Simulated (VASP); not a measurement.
```yaml
crystal:
  lattice:
    - [0.00000, 3.17727, 3.17727]
    - [3.17727, 0.00000, 3.17727]
    - [3.17727, 3.17727, 0.00000]
  atoms:
    - { symbol: Mg, position: [0.25000, 0.25000, 0.25000] }
    - { symbol: Mg, position: [0.75000, 0.75000, 0.75000] }
    - { symbol: Ge, position: [0.00000, 0.00000, 0.00000] }
```

Level of theory: r2SCAN meta-GGA with spin-orbit coupling, VASP's PBE PAW potentials (set 64) (plane waves; VASP). Settings: 400 eV cut-off, 6×6×6 Γ-centred mesh, Gaussian smearing of 0.050 eV, potentials Mg Ge_d.

Give the energies of bands 13 to 25 at the high-symmetry points, in eV from the valence-band maximum.

```
band      Γ      X      U      L      W
----  -----  -----  -----  -----  -----
13    -0.19  -4.71  -4.26  -5.07  -3.85
14    -0.19  -4.71  -4.26  -5.07  -3.85
15     0.00  -2.21  -3.67  -0.89  -3.80
16     0.00  -2.21  -3.67  -0.89  -3.80
17     0.00  -2.13  -1.82  -0.78  -2.85
18     0.00  -2.13  -1.82  -0.78  -2.85
19     1.62   0.36   1.01   1.50   3.06
20     1.62   0.36   1.01   1.50   3.06
21     3.11   0.92   3.52   3.04   4.19
22     3.11   0.92   3.52   3.04   4.19
23     3.12   8.59   6.58   3.04   4.23
24     3.12   8.59   6.58   3.04   4.23
25     3.12   8.69   6.69   5.45   4.25
```

The gap is indirect, 0.36 eV, from the valence maximum at Γ to the conduction minimum at X.

Measured: gap 0.74 eV (computed value off by -0.38 eV), as given by Byungki Ryu et al., Journal of the Korean Physical Society (2019), arXiv:1905.06140.

The compound is Mg2Ge in the antifluorite structure. It was relaxed first.
